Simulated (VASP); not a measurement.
# AlNi3: magnetic anisotropy, part 2 of 3

Which way do the moments of AlNi3 point? The start is a computed cell from the Materials Project.

VASP 6.6.1, plane waves and PAW; the level of theory is named at each step.

Still holding for the runs below: The magnetic state follows from one typed start and may not be the lowest. The k-mesh is coarse for a metal. A U on the itinerant d states of such a compound is hard to justify; it moves the bands at the Fermi level.

So far: The structure; Collinear ground state.

## 3. Spin-orbit coupling, axis 0×0×1

This step: PBE, DFT+U (Ni d 3 eV), spin-orbit coupling, spin-polarised from a ferromagnetic start; plane waves and PAW (Ni, Al) (VASP 6.6.1).

SAXIS turns the moments; symmetry is off, so that every direction uses the same k-points.

The input, INCAR:

```
SYSTEM = AlNi3
PREC = Accurate
ENCUT = 350
EDIFF = 1E-07
NELM = 150
ISMEAR = 0
SIGMA = 0.1
LREAL = .FALSE.
ALGO = Normal
GGA = PE
LNONCOLLINEAR = .TRUE.
MAGMOM = 0 0 0.322 0 0 0.322 0 0 0.322 0 0 -0.019
NBANDS = 56
GGA_COMPAT = .FALSE.
LASPH = .TRUE.
LSORBIT = .TRUE.
LORBMOM = .TRUE.
ISYM = -1
LDAU = .TRUE.
LDAUTYPE = 2
LDAUL = 2 -1
LDAUU = 3 0
LDAUJ = 0 0
LDAUPRINT = 1
LMAXMIX = 4
LORBIT = 11
LWAVE = .FALSE.
LCHARG = .FALSE.
KPAR = 2
AMIX = 0.2
BMIX = 1E-04
AMIX_MAG = 0.8
BMIX_MAG = 1E-04
SAXIS = 0 0 1
ICHARG = 1
ISIF = 0
```

The input, POSCAR:

```
AlNi3
1.0
    3.5230547267      0.0000000000      0.0000000000
    0.0000000000      3.5230547267      0.0000000000
    0.0000000000      0.0000000000      3.5230547267
Ni Al
3 1
Direct
    0.5000000000      0.5000000000      0.0000000000
    0.5000000000      0.0000000000      0.5000000000
    0.0000000000      0.5000000000      0.5000000000
    0.0000000000      0.0000000000      0.0000000000
```

The input, KPOINTS:

```
Automatic mesh
0
Gamma
6 6 6
0 0 0
```

The projector-augmented-wave data sets are Ni and Al (PBE family, release 64).

Started as:

```bash
$ mpirun -np 2 vasp_ncl
```

The log of the run:

```text
[banner, memory and clock lines left out]
running    2 mpi-ranks, on    1 nodes
 distrk:  each k-point on    1 cores,    2 groups
 distr:  one band on    1 cores,    1 groups

 POSCAR found type information on POSCAR NiAl
 POSCAR found :  2 types and       4 ions
 LDA part: xc-table for (Slater+PW92), standard interpolation
 POSCAR, INCAR and KPOINTS ok, starting setup
 FFT: planning ... GRIDC
 FFT: planning ... GRID_SOFT
 FFT: planning ... GRID
 WAVECAR not read
 charge density read from file: CHGCAR, AlNi3
magnetization read from file: component  1
 WARNING: random wavefunctions but no delay for mixing, default for NELMDL
 entering main loop
       N       E                     dE             d eps       ncg     rms          rms(c)
DAV:   1     0.206852828843E+03    0.20685E+03   -0.10324E+04 24352   0.120E+03
DAV:   2     0.462342223718E+01   -0.20223E+03   -0.18628E+03 24208   0.279E+02
DAV:   3    -0.157516534279E+02   -0.20375E+02   -0.18729E+02 26624   0.104E+02
DAV:   4    -0.162528740824E+02   -0.50122E+00   -0.50009E+00 27352   0.183E+01
DAV:   5    -0.162675010819E+02   -0.14627E-01   -0.14625E-01 32216   0.229E+00    0.270E-01
DAV:   6    -0.162700465029E+02   -0.25454E-02   -0.32726E-03 40232   0.746E-01    0.863E-02
DAV:   7    -0.162704962974E+02   -0.44979E-03   -0.98676E-04 31968   0.348E-01    0.381E-02
DAV:   8    -0.162706092569E+02   -0.11296E-03   -0.18940E-03 25952   0.309E-01    0.393E-02
DAV:   9    -0.162706000006E+02    0.92563E-05   -0.13935E-03 25144   0.250E-01    0.272E-02
DAV:  10    -0.162706342498E+02   -0.34249E-04   -0.16764E-03 24784   0.259E-01    0.251E-02
DAV:  11    -0.162706137091E+02    0.20541E-04   -0.12330E-03 24688   0.214E-01    0.190E-02
DAV:  12    -0.162705836683E+02    0.30041E-04   -0.58591E-04 24824   0.151E-01    0.120E-02
DAV:  13    -0.162705904702E+02   -0.68019E-05   -0.35000E-04 24792   0.115E-01    0.116E-02
DAV:  14    -0.162705952342E+02   -0.47639E-05   -0.38354E-04 24504   0.122E-01    0.105E-02
DAV:  15    -0.162705885114E+02    0.67228E-05   -0.24433E-04 24448   0.982E-02    0.785E-03
DAV:  16    -0.162705845603E+02    0.39511E-05   -0.15803E-04 24528   0.792E-02    0.565E-03
DAV:  17    -0.162705824943E+02    0.20659E-05   -0.66979E-05 24496   0.511E-02    0.393E-03
DAV:  18    -0.162705823087E+02    0.18561E-06   -0.36573E-05 24520   0.382E-02    0.326E-03
DAV:  19    -0.162705833727E+02   -0.10639E-05   -0.31758E-05 24488   0.347E-02    0.340E-03
DAV:  20    -0.162705850245E+02   -0.16518E-05   -0.39976E-05 24536   0.397E-02    0.403E-03
DAV:  21    -0.162705839522E+02    0.10723E-05   -0.22639E-05 24416   0.299E-02    0.225E-03
DAV:  22    -0.162705846083E+02   -0.65611E-06   -0.17994E-05 24296   0.277E-02    0.251E-03
DAV:  23    -0.162705847159E+02   -0.10757E-06   -0.18382E-05 24304   0.278E-02    0.218E-03
DAV:  24    -0.162705844982E+02    0.21771E-06   -0.11186E-05 24360   0.214E-02    0.173E-03
DAV:  25    -0.162705844686E+02    0.29595E-07   -0.63298E-06 24352   0.165E-02    0.136E-03
DAV:  26    -0.162705844038E+02    0.64843E-07   -0.56504E-06 24272   0.155E-02    0.106E-03
DAV:  27    -0.162705845338E+02   -0.13007E-06   -0.43022E-06 24424   0.129E-02    0.120E-03
DAV:  28    -0.162705843220E+02    0.21182E-06   -0.25236E-06 24384   0.970E-03    0.575E-04
DAV:  29    -0.162705843311E+02   -0.90695E-08   -0.89041E-07 24512   0.624E-03
   1 F= -.16270584E+02 E0= -.16265640E+02  d E =-.988963E-02  mag=    -0.0000     0.0000     0.8371
```

Run time: 9.4 min. Hardware: 2 MPI ranks of Intel Xeon Platinum 8259CL at 2.50GHz (Skylake/Cascade Lake), shared host; peak memory 1 GiB.

From OUTCAR (step 3):

```text
 Found    216 irreducible k-points:

   k-points           NKPTS =    216   k-points in BZ     NKDIM =    216   number of bands    NBANDS=     56

   NELECT =      33.0000    total number of electrons

atom =   1  type =  1  l = 2

 onsite density matrix

spin component  1

  0.8909  0.0000  0.0000  0.0000  0.0000      0.0000 -0.0000 -0.0000 -0.0000  0.0038
  0.0000  0.8797 -0.0000  0.0000  0.0000      0.0000  0.0000 -0.0000  0.0017 -0.0000
  0.0000 -0.0000  0.9155  0.0000  0.0000      0.0000  0.0000 -0.0000  0.0000  0.0000
  0.0000  0.0000  0.0000  0.8797  0.0000      0.0000 -0.0017 -0.0000  0.0000  0.0000
  0.0000  0.0000  0.0000  0.0000  0.8816     -0.0038  0.0000 -0.0000 -0.0000  0.0000

spin component  2

  0.0000  0.0018  0.0000 -0.0000 -0.0000     -0.0000 -0.0000  0.0000 -0.0018 -0.0000
 -0.0036 -0.0000 -0.0000  0.0000  0.0000     -0.0000 -0.0000 -0.0084 -0.0000 -0.0058
  0.0000 -0.0000  0.0000 -0.0038  0.0000     -0.0000  0.0038 -0.0000 -0.0000  0.0000
 -0.0000  0.0000  0.0084 -0.0000 -0.0058      0.0036  0.0000 -0.0000 -0.0000 -0.0000
 -0.0000  0.0000  0.0000  0.0033 -0.0000     -0.0000  0.0033  0.0000 -0.0000 -0.0000

spin component  3

  0.0000 -0.0036  0.0000 -0.0000 -0.0000      0.0000  0.0000  0.0000 -0.0036  0.0000
  0.0018 -0.0000 -0.0000  0.0000  0.0000      0.0000  0.0000 -0.0038 -0.0000 -0.0033
  0.0000 -0.0000  0.0000  0.0084  0.0000     -0.0000  0.0084  0.0000  0.0000 -0.0000
 -0.0000  0.0000 -0.0038 -0.0000  0.0033      0.0018  0.0000  0.0000  0.0000  0.0000
 -0.0000  0.0000  0.0000 -0.0058 -0.0000      0.0000  0.0058 -0.0000  0.0000  0.0000

spin component  4

  0.8905  0.0000 -0.0000  0.0000  0.0000     -0.0000 -0.0000  0.0000 -0.0000 -0.0057
  0.0000  0.7188  0.0000  0.0000 -0.0000      0.0000  0.0000 -0.0000 -0.0110  0.0000
 -0.0000  0.0000  0.9171  0.0000  0.0000     -0.0000  0.0000  0.0000  0.0000 -0.0000
  0.0000  0.0000  0.0000  0.7189 -0.0000      0.0000  0.0110 -0.0000 -0.0000  0.0000
  0.0000 -0.0000  0.0000 -0.0000  0.8476      0.0057 -0.0000  0.0000 -0.0000  0.0000

 occupancies and eigenvectors

  o =  0.7073  v =  0.0269  0.0000  0.0000 -0.0000 -0.0000 -0.0000  0.7063 -0.0000  0.0000  0.0000      0.0000  0.0000  0.0000  0.0000  0.0467 -0.0000 -0.0000 -0.0000  0.7058  0.0000
  o =  0.7291  v = -0.0000  0.0000  0.0001  0.0000  0.0000 -0.0000  0.7054 -0.0000 -0.0013  0.0000      0.0000  0.0000  0.0635 -0.0000 -0.0000  0.0000 -0.0013  0.0000 -0.7059 -0.0000
  o =  0.8462  v =  0.0000 -0.0449 -0.0000  0.0855  0.0000 -0.0555  0.0000  0.0000 -0.0000 -0.8704      0.0000  0.0855  0.0000  0.0450 -0.0000  0.1056  0.0000  0.0000  0.0000 -0.4578
  o =  0.8779  v =  0.0003 -0.0225  0.0000  0.6830 -0.0000  0.0079  0.0000  0.0002 -0.0000  0.1049      0.0000  0.6812  0.0000  0.0226 -0.0009 -0.2395 -0.0000  0.0000  0.0000  0.0035
  o =  0.8804  v = -0.3579 -0.0005  0.0000  0.0074  0.0000  0.0000 -0.0241  0.0014 -0.0000  0.0001      0.0000 -0.0061 -0.0000 -0.0004  0.9331 -0.0002  0.0000 -0.0001 -0.0241 -0.0000
  o =  0.8807  v =  0.0035 -0.0467 -0.0000  0.6972 -0.0000  0.0000  0.0002  0.1446 -0.0000 -0.0001      0.0000 -0.6989 -0.0000 -0.0466 -0.0090  0.0004  0.0000 -0.0097  0.0002  0.0000
  o =  0.8919  v =  0.0003 -0.0047  0.0000 -0.1577 -0.0000 -0.0287 -0.0000  0.0000  0.0000 -0.1478      0.0000 -0.1577 -0.0000  0.0047  0.0001 -0.9631  0.0000 -0.0000 -0.0000  0.0044
  o =  0.8926  v =  0.9334  0.0000 -0.0000  0.0000  0.0000  0.0000 -0.0296 -0.0000 -0.0000  0.0000      0.0000  0.0001 -0.0000  0.0000  0.3565  0.0003  0.0000  0.0000 -0.0296 -0.0000
  o =  0.9162  v =  0.0000  0.0000  0.3528 -0.0000  0.0000 -0.0000 -0.0420  0.0001  0.0159  0.0000      0.0000  0.0000  0.9335  0.0000  0.0000  0.0000  0.0159 -0.0001  0.0420 -0.0000
  o =  0.9179  v = -0.0000 -0.0175  0.0000  0.1010 -0.0000  0.0000 -0.0000 -0.9749 -0.0000 -0.0000      0.0000 -0.1010  0.0001 -0.0175 -0.0000 -0.0000  0.0000  0.1692  0.0000  0.0000

atom =   2  type =  1  l = 2

 onsite density matrix

spin component  1

  0.8796 -0.0000 -0.0000 -0.0000 -0.0000     -0.0000  0.0000 -0.0011 -0.0000  0.0047
 -0.0000  0.8796  0.0000  0.0000 -0.0000     -0.0000 -0.0000 -0.0000  0.0017 -0.0000
 -0.0000  0.0000  0.8900  0.0000  0.0147      0.0011  0.0000  0.0000 -0.0000 -0.0000
 -0.0000  0.0000  0.0000  0.8909 -0.0000      0.0000 -0.0017  0.0000 -0.0000 -0.0000
 -0.0000 -0.0000  0.0147 -0.0000  0.9072     -0.0047  0.0000  0.0000  0.0000  0.0000

spin component  2

 -0.0000  0.0035 -0.0000  0.0000  0.0000     -0.0000 -0.0000 -0.0000 -0.0036  0.0000
 -0.0036 -0.0000  0.0000 -0.0000 -0.0000      0.0000  0.0000 -0.0092  0.0000 -0.0049
 -0.0000  0.0000 -0.0000 -0.0042  0.0000     -0.0000  0.0048 -0.0000 -0.0000 -0.0000
  0.0000 -0.0000  0.0035  0.0000 -0.0021      0.0018  0.0000 -0.0000 -0.0000 -0.0000
  0.0000 -0.0000  0.0000  0.0023 -0.0000      0.0000  0.0015  0.0000  0.0000  0.0000

spin component  3

 -0.0000 -0.0036 -0.0000  0.0000  0.0000      0.0000 -0.0000  0.0000 -0.0018 -0.0000
  0.0035 -0.0000  0.0000 -0.0000 -0.0000      0.0000 -0.0000 -0.0048 -0.0000 -0.0015
 -0.0000  0.0000 -0.0000  0.0035  0.0000      0.0000  0.0092  0.0000  0.0000 -0.0000
  0.0000 -0.0000 -0.0042  0.0000  0.0023      0.0036 -0.0000  0.0000  0.0000 -0.0000
  0.0000 -0.0000  0.0000 -0.0021 -0.0000     -0.0000  0.0049  0.0000  0.0000 -0.0000

spin component  4

[...]
o =  0.8793  v = -0.0003  0.1394 -0.0004 -0.5493 -0.0002  0.0137  0.0001  0.0102  0.0000  0.0707      0.0000 -0.0947  0.0002 -0.8084  0.0002 -0.0093  0.0002  0.0151  0.0000  0.1040
  o =  0.8818  v = -0.5797 -0.0000 -0.0000 -0.0003 -0.0000  0.0000 -0.4409  0.0000 -0.0000  0.0000      0.0000 -0.0001 -0.6217  0.0002 -0.2881 -0.0000  0.0000  0.0000 -0.0039 -0.0000
  o =  0.8918  v = -0.0000  0.2228  0.0000 -0.1537  0.0000  0.0048  0.0000  0.0924  0.0000  0.0738      0.0000  0.9541 -0.0000  0.0359 -0.0000  0.0207  0.0000 -0.0216 -0.0000 -0.0172
  o =  0.8928  v = -0.2067 -0.0000 -0.0000 -0.0000 -0.0000  0.0000  0.8927  0.0000 -0.0000  0.0000      0.0000 -0.0000 -0.3581  0.0000 -0.1772 -0.0000 -0.0000  0.0000 -0.0286  0.0000
  o =  0.9164  v =  0.1015  0.0000 -0.0000  0.0000  0.0000 -0.0000 -0.0038 -0.0001  0.0000  0.0002      0.0000 -0.0000 -0.4918  0.0000  0.8635  0.0000  0.0000 -0.0000 -0.0462  0.0000
  o =  0.9177  v =  0.0000 -0.0002 -0.0000 -0.1007  0.0000  0.0026 -0.0000  0.4981 -0.0000 -0.8582      0.0000  0.0030 -0.0001 -0.0050  0.0002 -0.0536 -0.0000  0.0245 -0.0000 -0.0423

 E-fermi :   9.6421

 k-point     1 :       0.0000    0.0000    0.0000
  band No.  band energies     occupation
    ...
     25       8.9799      1.00000
     26       9.0432      1.00000
     27       9.0728      1.00000
     28       9.1079      1.00000
     29       9.4084      0.99953
     30      10.1262      0.00000
     31      10.1715      0.00000
     32      10.2115      0.00000
     33      10.7101      0.00000
     34      10.7170      0.00000
    ...

 k-point     2 :       0.1667    0.0000    0.0000
  band No.  band energies     occupation
    ...
     29       9.2777      1.00000
     30       9.4804      0.98891
     31       9.4809      0.98868
     32       9.5733      0.83471
     33       9.5787      0.81501
     34      10.1696      0.00000
     35      11.6674      0.00000
     36      11.6677      0.00000
     37      11.7717      0.00000
     38      11.7719      0.00000
    ...

 k-point     3 :       0.3333    0.0000    0.0000
  band No.  band energies     occupation
    ...
     29       8.6646      1.00000
     30       8.9130      1.00000
     31       8.9265      1.00000
     32       8.9963      1.00000
     33       9.0766      1.00000
     34      10.1687      0.00000
     35      13.3380      0.00000
     36      13.3383      0.00000
     37      13.4531      0.00000
     38      13.4534      0.00000
    ...

 k-point     4 :       0.5000    0.0000    0.0000
  band No.  band energies     occupation
    ...
     29       8.5791      1.00000
     30       8.6481      1.00000
     31       8.6919      1.00000
     32       8.9014      1.00000
     33       9.0745      1.00000
     34      10.1688      0.00000
     35      15.3060      0.00000
     36      15.3062      0.00000
     37      15.3955      0.00000
     38      15.3956      0.00000
    ...

 POSITION                                       TOTAL-FORCE (eV/Angst)
 -----------------------------------------------------------------------------------
      1.76153      1.76153      0.00000         0.000000      0.000005      0.000002
      1.76153      0.00000      1.76153        -0.000001     -0.000000      0.000003
      0.00000      1.76153      1.76153         0.000001     -0.000003     -0.000005
      0.00000      0.00000      0.00000        -0.000000     -0.000001     -0.000000
 -----------------------------------------------------------------------------------
    total drift:                                0.000001      0.000005      0.000003

  FREE ENERGIE OF THE ION-ELECTRON SYSTEM (eV)
  ---------------------------------------------------
  free  energy   TOTEN  =       -16.2705843311 eV

  energy  without entropy=      -16.2606946978  energy(sigma->0) =      -16.26563951

 orbital moment (x)

 # of ion     p       d       tot
 ----------------------------------------
  1         0.000  -0.000  -0.000
  2         0.000  -0.000  -0.000
  3        -0.000   0.000   0.000
  4        -0.000   0.000  -0.000
 ----------------------------------------
           -0.000  -0.000  -0.000

 orbital moment (y)

 # of ion     p       d       tot
 ----------------------------------------
  1        -0.000   0.000   0.000
  2         0.000   0.000   0.000
  3         0.000  -0.000  -0.000
  4        -0.000   0.000  -0.000
 ----------------------------------------
            0.000   0.000   0.000

 orbital moment (z)

 # of ion     p       d       tot
 ----------------------------------------
  1         0.000   0.026   0.026
  2         0.001   0.029   0.030
  3         0.001   0.029   0.030
  4         0.000   0.000   0.000
 ----------------------------------------
            0.002   0.085   0.086

 Spin-Orbit-Coupling matrix elements
 Ion:    1  E_soc:     -0.0166200
 Ion:    2  E_soc:     -0.0161085
 Ion:    3  E_soc:     -0.0161087
 Ion:    4  E_soc:     -0.0002270

 total charge
# of ion       s       p       d       tot
------------------------------------------
    1        0.495   0.515   8.510   9.520
    2        0.495   0.515   8.511   9.521
    3        0.495   0.515   8.511   9.521
    4        0.417   0.390   0.000   0.807
--------------------------------------------------
tot          1.902   1.935  25.532  29.368

 magnetization (x)
# of ion       s       p       d       tot
------------------------------------------
    1       -0.000   0.000  -0.000  -0.000
    2        0.000   0.000  -0.000   0.000
    3        0.000   0.000  -0.000  -0.000
    4       -0.000   0.000   0.000  -0.000
--------------------------------------------------
tot          0.000   0.000  -0.000  -0.000

 magnetization (y)
# of ion       s       p       d       tot
------------------------------------------
    1        0.000   0.000   0.000   0.000
    2        0.000   0.000   0.000   0.000
    3       -0.000  -0.000  -0.000  -0.000
    4        0.000  -0.000   0.000  -0.000
--------------------------------------------------
tot         -0.000  -0.000   0.000   0.000

 magnetization (z)
# of ion       s       p       d       tot
------------------------------------------
    1       -0.009  -0.027   0.356   0.319
    2       -0.009  -0.027   0.355   0.319
    3       -0.009  -0.027   0.355   0.319
    4       -0.003  -0.015   0.000  -0.019
--------------------------------------------------
tot         -0.031  -0.096   1.066   0.939

[... 4 parts as in an earlier step ...]

[... 4 further parts left out ...]
```

This step gave:

```yaml
electronic_cycles: 29
free_energy_toten: -16.27 eV
energy_at_zero_smearing: -16.27 eV
fermi_energy: 9.642 eV
moment_of_the_cell_from_the_last_line_of_the_log: 0, 0, 0.8371 μB
```

Orbital moment by atom:

| atom | x (μB) | y (μB) | z (μB) | size |
| --- | --- | --- | --- | --- |
| Ni1 | 0.0000 | 0.0000 | 0.0260 | 0.0260 |
| Ni2 | 0.0000 | 0.0000 | 0.0300 | 0.0300 |
| Ni3 | 0.0000 | 0.0000 | 0.0300 | 0.0300 |
| Al4 | 0.0000 | 0.0000 | 0.0000 | 0.0000 |

On-site spin-orbit energy by atom:

| atom | on-site spin-orbit energy (eV) |
| --- | --- |
| Ni1 | -0.0166 |
| Ni2 | -0.0161 |
| Ni3 | -0.0161 |
| Al4 | -0.0002 |

Spin moments are printed in the frame of SAXIS, so no table in Cartesian axes is made from them.

Energy at zero smearing: -16.26564 eV.

(Continued in part 3 of 3.)

[Lines on the potential files, build, host, timing and source positions are cut from VASP's logs without a mark.]

[Logs are printed without paths, hosts, clocks, repeated set-up lines and the standing remarks that a program may print on its own settings, such as how far it seeks lower states.]

[Hosts, paths, dates, database ids (printed as entryN), source tags and the programs' standing remarks are cut or masked in the printed files.]

[Runs that stopped without an error message from VASP are left out.]

[In band tables of VASP the shares of atoms and orbitals are scaled to a sum of 1 inside the atoms' spheres.]
